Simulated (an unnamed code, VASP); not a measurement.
# SrAl4 (Strontium Aluminide): VASP beside the unnamed code, part 2 of 2

Wanted: the spread between two codes on one cell, functional and k mesh. The cell is taken from a series of runs on this material, whose earlier steps may have relaxed, scaled, displaced or heated it; both programs get it as it stands.

VASP 6.6.1 and the unnamed code.

So far: The starting structure; the unnamed code: relaxation of cell and atoms, PBEsol; VASP: relaxation of cell and atoms, PBEsol.

**3. VASP: relaxation of cell and atoms, PBEsol (continued)**

Level of this step: PBEsol; plane waves and PAW (Sr_sv, Al) (VASP).

Numbers of over 12 decimals in the logs are rounded to 6 here.

From OUTCAR (step 3):

```text
ion  position               nearest neighbor table
   1  0.000  0.000  0.000-   5 3.35   5 3.35   5 3.35   4 3.35   5 3.35   4 3.35   4 3.35   4 3.35
                             2 3.55   3 3.55   2 3.55   3 3.55   2 3.55   2 3.55   3 3.55   3 3.55
   2  0.750  0.250  0.500-   4 2.75   5 2.75   4 2.75   5 2.75   3 3.14   3 3.14   3 3.14   3 3.14
                             1 3.55   1 3.55   1 3.55   1 3.55
   3  0.250  0.750  0.500-   4 2.75   5 2.75   4 2.75   5 2.75   2 3.14   2 3.14   2 3.14   2 3.14
                             1 3.55   1 3.55   1 3.55   1 3.55
   4  0.396  0.396  0.000-   5 2.31   3 2.75   2 2.75   3 2.75   2 2.75   1 3.35   1 3.35   1 3.35
                             1 3.35
   5  0.604  0.604  0.000-   4 2.31   2 2.75   3 2.75   2 2.75   3 2.75   1 3.35   1 3.35   1 3.35
                             1 3.35

  LATTYP: Found a body centered tetragonal cell.
 ALAT       =     4.4424000000
 C/A-ratio  =     2.4949576805

 Subroutine GETGRP returns: Found 16 space group operations
 (whereof 16 operations were pure point group operations)

The static configuration has the point symmetry D_4h.

 Found    102 irreducible k-points:

   k-points           NKPTS =    102   k-points in BZ     NKDIM =    102   number of bands    NBANDS=     17

   dimension x,y,z NGX =    48 NGY =   48 NGZ =   48
   dimension x,y,z NGXF=    96 NGYF=   96 NGZF=   96

   ENCUT  =  500.0 eV  36.75 Ry    6.06 a.u.  11.61 11.61 11.61*2*pi/ulx,y,z

   NELECT =      22.0000    total number of electrons

 k-points in reciprocal lattice and weights: Automatic mesh
   0.00000000  0.00000000  0.00000000       0.001
   0.10000000  0.00000000 -0.00000000       0.008
   0.20000000  0.00000000 -0.00000000       0.008
   0.30000000  0.00000000 -0.00000000       0.008
   0.40000000  0.00000000  0.00000000       0.008
   0.50000000  0.00000000  0.00000000       0.004
   0.10000000  0.10000000 -0.00000000       0.008
   0.20000000  0.10000000 -0.00000000       0.016
   0.30000000  0.10000000  0.00000000       0.016
[...]
-0.40000000 -0.40000000  0.40000000       0.002
   0.50000000  0.50000000  0.50000000       0.001

 average (electrostatic) potential at core
       1 -35.6407       2 -74.7292       3 -74.7292       4 -74.4509       5 -74.4509

 E-fermi :   5.5019

 k-point     1 :       0.0000    0.0000    0.0000
  band No.  band energies     occupation
    ...
      7       1.0966      2.00000
      8       3.2257      2.00000
      9       3.2257      2.00000
     10       4.1751      2.00000
     11       5.1397      2.00000
     12       5.9334      0.00000
     13       5.9334      0.00000
     14       5.9714      0.00000
     15       8.6517      0.00000
     16       8.8302      0.00000
    ...

 k-point     2 :       0.1000    0.0000   -0.0000
  band No.  band energies     occupation
    ...
      7       1.4157      2.00000
      8       2.5890      2.00000
      9       3.2952      2.00000
     10       4.6322      2.00000
     11       4.8199      2.00000
     12       5.7988      0.00003
     13       6.1971      0.00000
     14       6.2529      0.00000
     15       8.7471      0.00000
     16       9.2178      0.00000
    ...

 k-point     3 :       0.2000    0.0000   -0.0000
  band No.  band energies     occupation
    ...
      8       2.2310      2.00000
      9       3.4954      2.00000
     10       4.0108      2.00000
     11       5.1356      2.00000
     12       5.5102      0.90660
     13       6.7007      0.00000
     14       7.2453      0.00000
     15       8.5859      0.00000
     16       8.9853      0.00000
     17       9.6815      0.00000

  Total        0.0007626      0.0007626     -0.0037584      0.0000000     -0.0000000      0.0000000
  in kB        0.0112075      0.0112075     -0.0552354      0.0000000     -0.0000000      0.0000000
  external PRESSURE =      -0.0109401 kB  Pullay stress =       0.0000000 kB

  energy-cutoff  :      500.00
  volume of cell :      109.02
      direct lattice vectors                 reciprocal lattice vectors
    -2.206405306  2.206405306  5.598431379     0.000000000  0.226612943  0.089310731
     2.206405306 -2.206405306  5.598431379     0.226612943  0.000000000  0.089310731
     2.206405306  2.206405306 -5.598431379     0.226612943  0.226612943  0.000000000

 POSITION                                       TOTAL-FORCE (eV/Angst)
 -----------------------------------------------------------------------------------
      0.00000      0.00000      0.00000         0.000000      0.000000     -0.000000
     -0.00000      2.20641      2.79922         0.000000      0.000000     -0.000000
      2.20641     -0.00000      2.79922         0.000000      0.000000     -0.000000
      0.00000      0.00000      4.30356        -0.000000     -0.000000     -0.003782
      0.00000      0.00000      6.89330        -0.000000     -0.000000      0.003782
 -----------------------------------------------------------------------------------
    total drift:                                0.000000     -0.000000     -0.000000

  FREE ENERGIE OF THE ION-ELECTRON SYSTEM (eV)
  ---------------------------------------------------
  free  energy   TOTEN  =       -19.2741987360 eV

  energy  without entropy=      -19.2672946870  energy(sigma->0) =      -19.27074671

 reached required accuracy - stopping structural energy minimisation

 total charge
# of ion       s       p       d       tot
------------------------------------------
    1        2.012   5.732   0.261   8.005
    2        0.427   0.358   0.000   0.785
    3        0.427   0.358   0.000   0.785
    4        0.427   0.404   0.000   0.831
    5        0.427   0.404   0.000   0.831
--------------------------------------------------
tot          3.720   7.255   0.261  11.236

[... 3 further parts left out ...]
```

**4. Comparison**

Known differences besides the potentials themselves: the cutoff is 420 eV in the unnamed code and 500 eV in VASP; the unnamed code makes its cores anew for this functional, VASP keeps those of its PBE data sets; the unnamed code adds a Pulay correction to the stress that steers its cell, VASP none. Total energies have different zeros and are not compared.

Both answers:

| quantity | unnamed code | VASP | difference |
| --- | --- | --- | --- |
| volume (Å³) | 108.82 | 109.02 | -0.18 % |
| edge a after relaxation, in the typed setting (Å) | 6.405 | 6.409 | -0.07 % |

**5. Summary of results**

* difference in volume (relaxation of cell and atoms, PBEsol): -0.18 %

In words: The difference in volume is -0.18 % (relaxation of cell and atoms, PBEsol), within the 1.2 % picked in this series as the mark of a large difference, as far as the stopping tolerances let one tell. 1 further pair of this series is not shown here. How closely two codes agree says nothing of how well the functional describes the real material.

Measured cost of the runs behind these results (cell relaxation, PBEsol, SrAl4, 5 atoms, k-mesh 10×10×10), on shared hosts:

| program | cutoff | hardware | wall time |
| --- | --- | --- | --- |
| VASP | 500 eV | 2 MPI ranks of Intel Xeon Platinum 8559C (Emerald Rapids) | not given |
| unnamed code | 420 eV | 8 threads of Arm Neoverse V2 | 9.9 s |

[Lines on the potential files, build, host, timing and source positions are cut from VASP's logs without a mark.]

[Logs are printed without paths, hosts, clocks, repeated set-up lines and the standing remarks that a program may print on its own settings, such as how far it seeks lower states.]

[Hosts, paths, dates, database ids (printed as entryN), source tags and the programs' standing remarks are cut or masked in the printed files.]

[VASP runs that did not converge can be left out without a line of their own.]
